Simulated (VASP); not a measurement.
# ZrPbO3 in VASP: a series of runs

The runs below take ZrPbO3 through single point, with PBEsol.

Everything below comes from runs of VASP 6.6.1. Logs are shortened: lines on timing, memory, paths and dates and some standing lists are left out, and cuts for length are marked.

## 1. The cell of the first run

The structure is tetragonal, space group P4/mmm (No. 123). The conventional cell has a = 4.141 Å, b = 4.141 Å, c = 4.266 Å, α = 90.00°, β = 90.00°, γ = 90.00°. Within 2.7 Å of Zr (site symmetry 4/mmm) lie 6 O at 2.07 to 2.13 Å. Within 3.9 Å of Pb (site symmetry 4/mmm) lie 12 O at 2.93 to 2.97 Å and 8 Zr at 3.62 Å. Within 2.7 Å of O (site symmetry mmm) lie 2 Zr at 2.07 Å. Within 2.8 Å of O (site symmetry 4/mmm) lie 2 Zr at 2.13 Å.

## 2. Single point, PBEsol (strain +0.000 along x and y, +0.030 along z)

INCAR reads:

```
  PREC = Accurate
  ENCUT = 520
  EDIFF = 1E-6
  ISMEAR = 0
  SIGMA = 0.05
  LREAL = F
  LASPH = T
  NELM = 60
  ALGO = Normal
  ISIF = 2
  LWAVE = F
  LCHARG = F
  GGA = PS
  NBANDS = 30
```

KPOINTS reads:

```
Automatic mesh
0
Gamma
  8 8 8
```

POSCAR reads:

```
ZrPbO3
1.0
    4.1412871314      0.0000000000      0.0000000000
    0.0000000000      4.1412871314      0.0000000000
    0.0000000000      0.0000000000      4.2655257453
Zr Pb O
1 1 3
Direct
    0.0000000000      0.0000000000      0.0000000000
    0.5000000000      0.5000000000      0.5000000000
    0.5000000000      0.0000000000      0.0000000000
    0.0000000000      0.0000000000      0.5000000000
    0.0000000000      0.5000000000      0.0000000000
```

Potentials or basis: VASP PAW PBE potentials, release 64 (Zr_sv, Pb_d, O).

The run is started by

```bash
$ cat potpaw_PBE.64/Zr_sv/POTCAR potpaw_PBE.64/Pb_d/POTCAR potpaw_PBE.64/O/POTCAR > POTCAR
$ mpirun -np 1 vasp_std > vasp.out
```

OUTCAR:

```text
PREC = Accurate
   ENCUT = 520
   EDIFF = 1E-6
   ISMEAR = 0
   LREAL = F
   LASPH = T
   NELM = 60
   ISIF = 2
   GGA = PS

 ion  position               nearest neighbor table
   1  0.000  0.000  0.000-   3 2.07   5 2.07   5 2.07   3 2.07   4 2.13   4 2.13   2 3.62   2 3.62
                             2 3.62   2 3.62   2 3.62   2 3.62   2 3.62   2 3.62
   2  0.500  0.500  0.500-   4 2.93   4 2.93   4 2.93   4 2.93   5 2.97   3 2.97   3 2.97   3 2.97
                             5 2.97   5 2.97   5 2.97   3 2.97   1 3.62   1 3.62   1 3.62   1 3.62
   3  0.500  0.000  0.000-   1 2.07   1 2.07   2 2.97   2 2.97   2 2.97   2 2.97
   4  0.000  0.000  0.500-   1 2.13   1 2.13   2 2.93   2 2.93   2 2.93   2 2.93
   5  0.000  0.500  0.000-   1 2.07   1 2.07   2 2.97   2 2.97   2 2.97   2 2.97

  LATTYP: Found a simple tetragonal cell.
 ALAT       =     4.1412871314
 C/A-ratio  =     1.0300000000

  Lattice vectors:

 A1 = (   4.1412871314,   0.0000000000,   0.0000000000)
 A2 = (   0.0000000000,   4.1412871314,   0.0000000000)
 A3 = (   0.0000000000,   0.0000000000,   4.2655257453)

Analysis of symmetry for initial positions (statically):
=====================================================================
 Subroutine PRICEL returns:
 Original cell was already a primitive cell.

 Routine SETGRP: Setting up the symmetry group for a
 simple tetragonal supercell.

 Subroutine GETGRP returns: Found 16 space group operations
 (whereof 16 operations were pure point group operations)
 out of a pool of 16 trial point group operations.

The static configuration has the point symmetry D_4h.

Analysis of symmetry for dynamics (positions and initial velocities):
=====================================================================
 Subroutine PRICEL returns:
 Original cell was already a primitive cell.

 Routine SETGRP: Setting up the symmetry group for a
 simple tetragonal supercell.

 Subroutine GETGRP returns: Found 16 space group operations
 (whereof 16 operations were pure point group operations)
 out of a pool of 16 trial point group operations.

The dynamic configuration has the point symmetry D_4h.

 Subroutine INISYM returns: Found 16 space group operations
 (whereof 16 operations are pure point group operations),
 and found     1 'primitive' translations

----------------------------------------------------------------------------------------

                                     Primitive cell

  volume of cell :      73.1549

  direct lattice vectors                    reciprocal lattice vectors
     4.141287131  0.000000000  0.000000000     0.241470820  0.000000000  0.000000000
     0.000000000  4.141287131  0.000000000     0.000000000  0.241470820  0.000000000
     0.000000000  0.000000000  4.265525745     0.000000000  0.000000000  0.234437689

  length of vectors
     4.141287131  4.141287131  4.265525745     0.241470820  0.241470820  0.234437689

  position of ions in fractional coordinates (direct lattice)
     0.000000000  0.000000000  0.000000000
     0.500000000  0.500000000  0.500000000
     0.500000000  0.000000000  0.000000000
     0.000000000  0.000000000  0.500000000
     0.000000000  0.500000000  0.000000000

  ion indices of the primitive-cell ions
   primitive index   ion index
                 1           1
                 2           2
                 3           3
                 4           4
                 5           5

----------------------------------------------------------------------------------------

 KPOINTS: Automatic mesh

Automatic generation of k-mesh.
 Grid dimensions read from file:
 generate k-points for:    8    8    8

 Generating k-lattice:

  Cartesian coordinates                     Fractional coordinates (reciprocal lattice)
     0.030183853  0.000000000  0.000000000     0.125000000  0.000000000  0.000000000
     0.000000000  0.030183853  0.000000000     0.000000000  0.125000000  0.000000000
     0.000000000  0.000000000  0.029304711     0.000000000  0.000000000  0.125000000

  Length of vectors
     0.030183853  0.030183853  0.029304711

  Shift w.r.t. Gamma in fractional coordinates (k-lattice)
     0.000000000  0.000000000  0.000000000

 Subroutine IBZKPT returns following result:
 ===========================================

 Found     75 irreducible k-points:

 Following reciprocal coordinates:
            Coordinates               Weight
  0.000000  0.000000  0.000000      1.000000
  0.125000  0.000000  0.000000      4.000000
  0.250000  0.000000  0.000000      4.000000
  0.375000  0.000000  0.000000      4.000000
  0.500000  0.000000  0.000000      2.000000
  0.125000  0.125000  0.000000      4.000000
[... 16 lines left out ...]
  0.375000  0.125000  0.125000     16.000000
  0.500000  0.125000  0.125000      8.000000
 [... further k-points ...]
   k-points           NKPTS =     75   k-points in BZ     NKDIM =     75   number of bands    NBANDS=     30
   number of dos      NEDOS =    301   number of ions     NIONS =      5
   total plane-waves  NPLWV =  32768
   dimension x,y,z NGX =    32 NGY =   32 NGZ =   32
   dimension x,y,z NGXF=    64 NGYF=   64 NGZF=   64
   ions per type =               1   1   3
   NGX,Y,Z   is equivalent  to a cutoff of  12.85, 12.85, 12.47 a.u.
   NGXF,Y,Z  is equivalent  to a cutoff of  25.69, 25.69, 24.94 a.u.
 SYSTEM =  unknown system
   PREC   = accura    normal or accurate (medium, high low for compatibility)
   ISTART =      0    job   : 0-new  1-cont  2-samecut
   ICHARG =      2    charge: 1-file 2-atom 10-const
   ISPIN  =      1    spin polarized calculation?
   LNONCOLLINEAR =      F non collinear calculations
   LSORBIT =      F    spin-orbit coupling
   LASPH  =      T    aspherical Exc in radial PAW
   ENCUT  =  520.0 eV  38.22 Ry    6.18 a.u.   7.70  7.70  7.93*2*pi/ulx,y,z
   NELM   =     60;   NELMIN=  2; NELMDL= -5     # of ELM steps
   EDIFF  = 0.1E-05   stopping-criterion for ELM
   LREAL  =      F    real-space projection
   EDIFFG = 0.1E-04   stopping-criterion for IOM
   NSW    =      0    number of steps for IOM
   IBRION =     -1    ionic relax: 0-MD 1-quasi-New 2-CG
   NFREE  =      0    steps in history (QN), initial steepest desc. (CG)
   ISIF   =      2    stress and relaxation
   ISYM   =      2    0-nonsym 1-usesym 2-fastsym
   POTIM  = 0.5000    time-step for ionic-motion
   TEBEG  =    0.0;   TEEND  =   0.0 temperature during run
   PSTRESS=    0.0 pullay stress
   NELECT =      44.0000    total number of electrons
   NUPDOWN=      -1.0000    fix difference up-down
   EMIN   =  10.00;   EMAX   =-10.00  energy-range for DOS
   EFERMI =   0.00;   METHOD = LEGACY
   ISMEAR =     0;   SIGMA  =   0.05  broadening in eV -4-tet -1-fermi 0-gaus
   EFERMI_NEDOS =   21; number of points for ismear=-14 and -15
   IALGO  =     38    algorithm
   IMIX   =      4    mixing-type and parameters
     AMIX     =   0.40;   BMIX     =  1.00
     AMIX_MAG =   1.60;   BMIX_MAG =  1.00
  volume/ion in A,a.u.               =      14.63        98.73
  Fermi-wavevector in a.u.,A,eV,Ry     =   1.381904  2.611420 25.982495  1.909660
  Thomas-Fermi vector in A             =   2.506645
   LORBIT       =      0    0 simple, 1 ext, 2 COOP (PROOUT), +10 PAW based schemes
   GGA     = PS    functional components
   LHFCALC =     F    Hartree Fock is set to
   AEXX    =    0.0000 exact exchange contribution
   IVDW    =     0    specifies the selected vdW correction
   LEPSILON=     F    determine dielectric tensor
   LRPA    =     F    only Hartree local field effects (RPA)
 non-spin polarized calculation
 Gauss-broadening in eV      SIGMA  =   0.05
  energy-cutoff  :      520.00
  volume of cell :       73.15
 maximum number of plane-waves:      1992
 NGX is ok and might be reduce to    32
   NGX = 15   NGY = 15   NGZ = 15

 number of electron      44.0000000 magnetization

 Free energy of the ion-electron system (eV)
  ---------------------------------------------------
  ext. energy  EPLUGINS =         0.00000000
  ---------------------------------------------------
  free energy    TOTEN  =       -41.04238556 eV

  energy without entropy =      -41.04238556  energy(sigma->0) =      -41.04238556

 E-fermi :   5.3805     XC(G=0): -11.1262

 val. band max:        5.1719097030   @ k =   0.5000   0.5000   0.0000
 cond. band min:       7.3056468544   @ k =   0.5000   0.0000   0.0000
 fundamental gap:      2.1337371514
 Fermi energy:         5.3804656250

 k-point     1 :       0.0000    0.0000    0.0000
  band No.  band energies     occupation
      1     -41.7958      2.00000
      2     -20.0111      2.00000
      3     -20.0111      2.00000
      4     -19.9716      2.00000
      5     -11.5309      2.00000
      6     -11.1672      2.00000
[... 22 lines left out ...]
     29      12.2482      0.00000
     30      12.6870      0.00000

 k-point     2 :       0.1250    0.0000    0.0000
  band No.  band energies     occupation
      1     -41.7952      2.00000
      2     -20.0558      2.00000
      3     -20.0100      2.00000
      4     -19.9705      2.00000
      5     -11.4551      2.00000
      6     -11.1100      2.00000
[... 22 lines left out ...]
     29      12.3427      0.00000
     30      13.1898      0.00000

 k-point     3 :       0.2500    0.0000    0.0000
  band No.  band energies     occupation
      1     -41.7938      2.00000
      2     -20.1602      2.00000
      3     -20.0076      2.00000
      4     -19.9680      2.00000
      5     -11.3384      2.00000
      6     -11.0318      2.00000
[... 22 lines left out ...]
     29      12.4108      0.00000
     30      14.1788      0.00000

 k-point     4 :       0.3750    0.0000    0.0000
  band No.  band energies     occupation
      1     -41.7924      2.00000
      2     -20.2598      2.00000
      3     -20.0051      2.00000
      4     -19.9655      2.00000
      5     -11.2631      2.00000
      6     -10.9362      2.00000
[... 616 lines left out ...]
     29      13.1501      0.00000
     30      14.5114      0.00000

 k-point    23 :       0.3750    0.1250    0.1250
  band No.  band energies     occupation
      1     -41.7914      2.00000
      2     -20.2573      2.00000
      3     -20.0485      2.00000
      4     -19.9959      2.00000
      5     -11.1400      2.00000
      6     -10.8938      2.00000
[... 22 lines left out ...]
     29      13.1673      0.00000
     30      15.2527      0.00000

 k-point    24 :       0.5000    0.1250    0.1250
  band No.  band energies     occupation
      1     -41.7908      2.00000
      2     -20.2972      2.00000
      3     -20.0474      2.00000
      4     -19.9947      2.00000
      5     -11.1254      2.00000
      6     -10.8642      2.00000
[... 22 lines left out ...]
     29      13.1669      0.00000
     30      15.4841      0.00000

 [... further k-points ...]

------------------------ aborting loop because EDIFF is reached ----------------------------------------

  FORCE on cell =-STRESS in cart. coord.  units (eV):
  Direction    XX          YY          ZZ          XY          YZ          ZX
  --------------------------------------------------------------------------------------
  -------------------------------------------------------------------------------------
  Total       -1.0834856     -1.0834856     -3.7340465      0.0000000      0.0000000      0.0000000
  in kB      -23.7296033    -23.7296033    -81.7799891      0.0000000      0.0000000      0.0000000
  external PRESSURE =     -43.0797319 kB  Pullay stress =       0.0000000 kB

 VOLUME and BASIS-vectors are now :
 -----------------------------------------------------------------------------
  energy-cutoff  :      520.00
  volume of cell :       73.15
      direct lattice vectors                 reciprocal lattice vectors
     4.141287131  0.000000000  0.000000000     0.241470820  0.000000000  0.000000000
     0.000000000  4.141287131  0.000000000     0.000000000  0.241470820  0.000000000
     0.000000000  0.000000000  4.265525745     0.000000000  0.000000000  0.234437689

 POSITION                                       TOTAL-FORCE (eV/Angst)
 -----------------------------------------------------------------------------------
      0.00000      0.00000      0.00000         0.000000      0.000000      0.000000
      2.07064      2.07064      2.13276         0.000000      0.000000      0.000000
      2.07064      0.00000      0.00000         0.000000      0.000000      0.000000
      0.00000      0.00000      2.13276         0.000000      0.000000      0.000000
      0.00000      2.07064      0.00000         0.000000      0.000000      0.000000
 -----------------------------------------------------------------------------------
    total drift:                                0.000000      0.000000     -0.000000

  FREE ENERGIE OF THE ION-ELECTRON SYSTEM (eV)
  ---------------------------------------------------
  free  energy   TOTEN  =       -41.0423855557 eV

  energy  without entropy=      -41.0423855557  energy(sigma->0) =      -41.04238556
```

It took 3.2 min on 1 thread of AMD EPYC 7R13, shared host; peak memory 0.26 GiB.

What came out:

```
Free energy            : -41.0424 eV
Pressure               : -4.3 GPa
Band gap on the k mesh : 2.13 eV, indirect (least direct gap 2.24 eV)
```

Caveat: the cell differs from its parent crystal (strain +0.000 along x and y, +0.030 along z); the PAW data sets were made with another functional, which shifts forces and pressure a little; spin-orbit coupling is left out, which moves the levels of the heavy elements. A k mesh can miss the band edges.

(Continued in part 2 of 2.)
